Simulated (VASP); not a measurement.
# KCdF3 (Pm-3m) in VASP: further runs

KCdF3 is run at these levels: PBEsol+D4; tasks: single point.

All numbers are computed with VASP 6.6.1; they aren't measurements. Logs are shortened: lines on timing, memory, paths and dates and some standing lists are left out, and cuts for length are marked.

## Step 1: The cell of the first run

The structure is cubic, space group Pm-3m (No. 221). The conventional cell has a = 4.496 Å, b = 4.496 Å, c = 4.496 Å, α = 90.00°, β = 90.00°, γ = 90.00°. Within 4.2 Å of K (site symmetry m-3m) lie 12 F at 3.18 Å and 8 Cd at 3.89 Å. Cd (site symmetry m-3m) has 6 F at 2.25 Å within 3.0 Å. F (site symmetry 4/mmm) has 2 Cd at 2.25 Å within 3.0 Å.

## Step 2: Single point, PBEsol+D4

Contents of INCAR:

```
SYSTEM = KCdF3
PREC = Accurate ; ENCUT = 520
EDIFF = 1E-7 ; ISMEAR = 0
SIGMA = 0.01 ; LREAL = .FALSE.
LASPH = .TRUE. ; NELM = 100
ALGO = Normal ; ISIF = 2
LWAVE = .FALSE. ; LCHARG = .FALSE.
GGA = PS ; IVDW = 13
NBANDS = 29
```

Contents of KPOINTS:

```
Automatic mesh
0
G
  4 4 4
  0 0 0
```

Contents of POSCAR:

```
KCdF3
1.0
    4.4959600922      0.0000000000      0.0000000000
    0.0000000000      4.4959600922      0.0000000000
    0.0000000000      0.0000000000      4.4959600922
K Cd F
1 1 3
Direct
    0.0000000000      0.0000000000      0.0000000000
    0.5000000000      0.5000000000      0.5000000000
    0.0000000000      0.5000000000      0.5000000000
    0.5000000000      0.0000000000      0.5000000000
    0.5000000000      0.5000000000      0.0000000000
```

Potentials or basis: VASP PAW PBE potentials, release 64 (K_sv, Cd, F).

Command:

```sh
> cat potpaw_PBE.64/K_sv/POTCAR potpaw_PBE.64/Cd/POTCAR potpaw_PBE.64/F/POTCAR > POTCAR
> mpirun -np 1 vasp_std > vasp.out
```

OUTCAR:

```text
SYSTEM = KCdF3
   PREC = Accurate
   ENCUT = 520
   EDIFF = 1E-7
   ISMEAR = 0
   LREAL = .FALSE.
   LASPH = .TRUE.
   NELM = 100
   ISIF = 2
   GGA = PS
   IVDW = 13

 ion  position               nearest neighbor table
   1  0.000  0.000  0.000-
   2  0.500  0.500  0.500-   3 2.25   4 2.25   5 2.25   5 2.25   4 2.25   3 2.25
   3  0.000  0.500  0.500-   2 2.25   2 2.25
   4  0.500  0.000  0.500-   2 2.25   2 2.25
   5  0.500  0.500  0.000-   2 2.25   2 2.25

  LATTYP: Found a simple cubic cell.
 ALAT       =     4.4959600922

  Lattice vectors:

 A1 = (   4.4959600922,   0.0000000000,   0.0000000000)
 A2 = (   0.0000000000,   4.4959600922,   0.0000000000)
 A3 = (   0.0000000000,   0.0000000000,   4.4959600922)

Analysis of symmetry for initial positions (statically):
=====================================================================
 Subroutine PRICEL returns:
 Original cell was already a primitive cell.

 Routine SETGRP: Setting up the symmetry group for a
 simple cubic supercell.

 Subroutine GETGRP returns: Found 48 space group operations
 (whereof 48 operations were pure point group operations)
 out of a pool of 48 trial point group operations.

The static configuration has the point symmetry O_h .

Analysis of symmetry for dynamics (positions and initial velocities):
=====================================================================
 Subroutine PRICEL returns:
 Original cell was already a primitive cell.

 Routine SETGRP: Setting up the symmetry group for a
 simple cubic supercell.

 Subroutine GETGRP returns: Found 48 space group operations
 (whereof 48 operations were pure point group operations)
 out of a pool of 48 trial point group operations.

The dynamic configuration has the point symmetry O_h .

 Subroutine INISYM returns: Found 48 space group operations
 (whereof 48 operations are pure point group operations),
 and found     1 'primitive' translations

----------------------------------------------------------------------------------------

                                     Primitive cell

  volume of cell :      90.8798

  direct lattice vectors                    reciprocal lattice vectors
[... 75 lines left out ...]
   LASPH  =      T    aspherical Exc in radial PAW
   ENCUT  =  520.0 eV  38.22 Ry    6.18 a.u.   8.36  8.36  8.36*2*pi/ulx,y,z
   NELM   =    100;   NELMIN=  2; NELMDL= -5     # of ELM steps
   EDIFF  = 0.1E-06   stopping-criterion for ELM
   LREAL  =      F    real-space projection
   EDIFFG = 0.1E-05   stopping-criterion for IOM
   NSW    =      0    number of steps for IOM
   IBRION =     -1    ionic relax: 0-MD 1-quasi-New 2-CG
   NFREE  =      0    steps in history (QN), initial steepest desc. (CG)
   ISIF   =      2    stress and relaxation
   ISYM   =      2    0-nonsym 1-usesym 2-fastsym
   POTIM  = 0.5000    time-step for ionic-motion
   TEBEG  =    0.0;   TEEND  =   0.0 temperature during run
   PSTRESS=    0.0 pullay stress
   NELECT =      42.0000    total number of electrons
   NUPDOWN=      -1.0000    fix difference up-down
   EMIN   =  10.00;   EMAX   =-10.00  energy-range for DOS
   EFERMI =   0.00;   METHOD = LEGACY
   ISMEAR =     0;   SIGMA  =   0.01  broadening in eV -4-tet -1-fermi 0-gaus
   EFERMI_NEDOS =   21; number of points for ismear=-14 and -15
   IALGO  =     38    algorithm
   IMIX   =      4    mixing-type and parameters
     AMIX     =   0.40;   BMIX     =  1.00
     AMIX_MAG =   1.60;   BMIX_MAG =  1.00
  volume/ion in A,a.u.               =      18.18       122.66
  Fermi-wavevector in a.u.,A,eV,Ry     =   1.265714  2.391852 21.796957  1.602031
  Thomas-Fermi vector in A             =   2.398952
   LORBIT       =      0    0 simple, 1 ext, 2 COOP (PROOUT), +10 PAW based schemes
   GGA     = PS    functional components
   LHFCALC =     F    Hartree Fock is set to
   AEXX    =    0.0000 exact exchange contribution
   IVDW    =    13    specifies the selected vdW correction
   LEPSILON=     F    determine dielectric tensor
   LRPA    =     F    only Hartree local field effects (RPA)
 non-spin polarized calculation
 Gauss-broadening in eV      SIGMA  =   0.01
  energy-cutoff  :      520.00
  volume of cell :       90.88
 maximum number of plane-waves:      2469
 NGX is ok and might be reduce to    36
   NGX = 17   NGY = 17   NGZ = 17

 number of electron      42.0000029 magnetization

 Free energy of the ion-electron system (eV)
  ---------------------------------------------------
  ext. energy  EPLUGINS =         0.00000000
  ---------------------------------------------------
  free energy    TOTEN  =       -20.10022555 eV

  energy without entropy =      -20.10022555  energy(sigma->0) =      -20.10022555

 E-fermi :  -2.1434     XC(G=0):  -8.8395

 val. band max:       -2.2214046262   @ k =   0.5000   0.5000   0.5000
 cond. band min:       0.6745550952   @ k =   0.0000   0.0000   0.0000
 fundamental gap:      2.8959597214
 Fermi energy:        -2.1434096618

 k-point     1 :       0.0000    0.0000    0.0000
  band No.  band energies     occupation
      1     -29.5417      2.00000
      2     -22.5531      2.00000
      3     -22.2949      2.00000
      4     -22.2949      2.00000
      5     -13.0604      2.00000
      6     -13.0604      2.00000
[... 309 lines left out ...]
     28       8.9595      0.00000
     29       8.9595      0.00000

------------------------ aborting loop because EDIFF is reached ----------------------------------------

  DFT-D4 for vdW energy calculation

  Edisp (eV):   -0.29494

  FORCE on cell =-STRESS in cart. coord.  units (eV):
  Direction    XX          YY          ZZ          XY          YZ          ZX
  --------------------------------------------------------------------------------------
  -------------------------------------------------------------------------------------
  Total      -2.32003    -2.32003    -2.32003    -0.00000    -0.00000     0.00000
  in kB     -40.90129   -40.90129   -40.90129    -0.00000    -0.00000     0.00000
  external pressure =      -40.90 kB  Pullay stress =        0.00 kB

 VOLUME and BASIS-vectors are now :
 -----------------------------------------------------------------------------
  energy-cutoff  :      520.00
  volume of cell :       90.88
      direct lattice vectors                 reciprocal lattice vectors
     4.495960092  0.000000000  0.000000000     0.222421903  0.000000000  0.000000000
     0.000000000  4.495960092  0.000000000     0.000000000  0.222421903  0.000000000
     0.000000000  0.000000000  4.495960092     0.000000000  0.000000000  0.222421903

 POSITION                                       TOTAL-FORCE (eV/Angst)
 -----------------------------------------------------------------------------------
      0.00000      0.00000      0.00000         0.000000      0.000000      0.000000
      2.24798      2.24798      2.24798         0.000000      0.000000      0.000000
      0.00000      2.24798      2.24798         0.000000      0.000000      0.000000
      2.24798      0.00000      2.24798         0.000000      0.000000      0.000000
      2.24798      2.24798      0.00000         0.000000      0.000000      0.000000
 -----------------------------------------------------------------------------------
    total drift:                                0.000000      0.000000      0.000000

  FREE ENERGIE OF THE ION-ELECTRON SYSTEM (eV)
  ---------------------------------------------------
  free  energy   TOTEN  =       -20.3951697385 eV

  energy  without entropy=      -20.3951697385  energy(sigma->0) =      -20.39516974
```

OSZICAR:

```text
N       E                     dE             d eps       ncg     rms          rms(c)
DAV:   1     0.341367203028E+03    0.34137E+03   -0.22601E+04   580   0.140E+03
DAV:   2    -0.950354932158E+00   -0.34232E+03   -0.33275E+03   662   0.371E+02
DAV:   3    -0.220188911058E+02   -0.21069E+02   -0.20981E+02   726   0.935E+01
DAV:   4    -0.225236236511E+02   -0.50473E+00   -0.50376E+00   926   0.113E+01
DAV:   5    -0.225257387529E+02   -0.21151E-02   -0.21150E-02   685   0.770E-01    0.111E+01
DAV:   6    -0.201217346690E+02    0.24040E+01   -0.79352E+00   749   0.328E+01    0.815E+00
DAV:   7    -0.201402780568E+02   -0.18543E-01   -0.11009E+00   620   0.703E+00    0.510E+00
DAV:   8    -0.201208320185E+02    0.19446E-01   -0.33377E-01   657   0.411E+00    0.109E+00
DAV:   9    -0.200991469397E+02    0.21685E-01   -0.82720E-02   707   0.213E+00    0.179E-01
DAV:  10    -0.200999772126E+02   -0.83027E-03   -0.62254E-03   652   0.644E-01    0.145E-01
DAV:  11    -0.201002003504E+02   -0.22314E-03   -0.33745E-04   787   0.141E-01    0.958E-02
DAV:  12    -0.201002223239E+02   -0.21973E-04   -0.38042E-04   623   0.149E-01    0.219E-02
DAV:  13    -0.201002255822E+02   -0.32583E-05   -0.17237E-05   708   0.322E-02    0.419E-03
DAV:  14    -0.201002257077E+02   -0.12553E-06   -0.66040E-07   700   0.955E-03    0.293E-03
DAV:  15    -0.201002255551E+02    0.15253E-06   -0.46861E-07   588   0.435E-03    0.389E-04
DAV:  16    -0.201002255508E+02    0.43851E-08   -0.17730E-08   435   0.127E-03
   1 F= -.20395170E+02 E0= -.20395170E+02  d E =-.136142E-29
```

stdout:

```text
POSCAR found type information on POSCAR K CdF
 POSCAR found :  3 types and       5 ions
 scaLAPACK will be used
 -----------------------------------------------------------------------------
|                                                                             |
|                                                                             |
|     You enforced a specific xc type in the INCAR file but a different       |
|     I HOPE YOU KNOW WHAT YOU ARE DOING!                                     |
|                                                                             |
 -----------------------------------------------------------------------------

 LDA part: xc-table for (Slater+PW92), standard interpolation
 POSCAR, INCAR and KPOINTS ok, starting setup
 FFT: planning ... GRIDC
 FFT: planning ... GRID_SOFT
 FFT: planning ... GRID
 WAVECAR not read
 entering main loop
```

It took 1.7 min on 1 thread of Intel Xeon 8259CL, shared host; peak memory 0.21 GiB.

Results:

- Free energy: -20.3952 eV
- Pressure: -4.1 GPa
- Band gap on the k mesh: 2.90 eV, indirect (least direct gap 4.23 eV)
- Dispersion energy per atom: -0.059 eV

Caveat: the PAW data sets were made with another functional, which shifts forces and pressure a little. A k mesh can miss the band edges.

## Step 3: Single point, PBEsol+D4

This run uses another cell than the first one, of 18.85 Å³/atom, 1.037 times its volume.

Contents of INCAR:

```
ALGO = Normal ; EDIFF = 1E-7
ENCUT = 520 ; GGA = PS
ISIF = 2 ; ISMEAR = 0
IVDW = 13 ; LASPH = T
LCHARG = F ; LREAL = F
LWAVE = F ; NBANDS = 29
NELM = 60 ; PREC = Accurate
SIGMA = 0.01
```

Contents of KPOINTS:

```
k-points
0
Gamma
  4 4 4
```

POSCAR: that of step 2 with these lines changed.

```diff
@@ -2,5 +2,5 @@
 1.0
-    4.4959600922      0.0000000000      0.0000000000
-    0.0000000000      4.4959600922      0.0000000000
-    0.0000000000      0.0000000000      4.4959600922
+    4.5507942780      0.0000000000      0.0000000000
+    0.0000000000      4.5507942780      0.0000000000
+    0.0000000000      0.0000000000      4.5507942780
 K Cd F
```

Potentials or basis: VASP PAW PBE potentials, release 64 (K_sv, Cd, F).

Command:

```sh
> cat potpaw_PBE.64/K_sv/POTCAR potpaw_PBE.64/Cd/POTCAR potpaw_PBE.64/F/POTCAR > POTCAR
> mpirun -np 1 vasp_std > vasp.out
```

It used 66 s of CPU time on 1 thread of Intel Xeon 8259CL (shared host).

It converged, with:

| Property | Result |
| --- | --- |
| Free energy | -20.2984 eV |
| Pressure | -5.5 GPa |
| Band gap on the k mesh | 2.86 eV, indirect (least direct gap 4.02 eV) |
| Dispersion energy per atom | -0.057 eV |

Levels at points of the mesh, in eV from the valence-band top:
```
           k point  band 18  band 19  band 20  band 21  band 22  band 23  band 24  band 25
(0.00, 0.00, 0.00)    -1.18    -1.15    -1.15    -1.15     2.86     8.28     8.59     8.59
(0.50, 0.00, 0.00)    -1.19    -1.19    -1.09    -1.09     5.12     6.88     9.22    10.01
(0.50, 0.50, 0.00)    -1.13    -1.13    -0.84     0.00     6.48     8.38     8.38     8.83
(0.50, 0.50, 0.50)    -0.84    -0.84     0.00     0.00     7.78     7.78     7.78     8.06
```

Caveat: the PAW data sets were made with another functional, which shifts forces and pressure a little. A k mesh can miss the band edges.
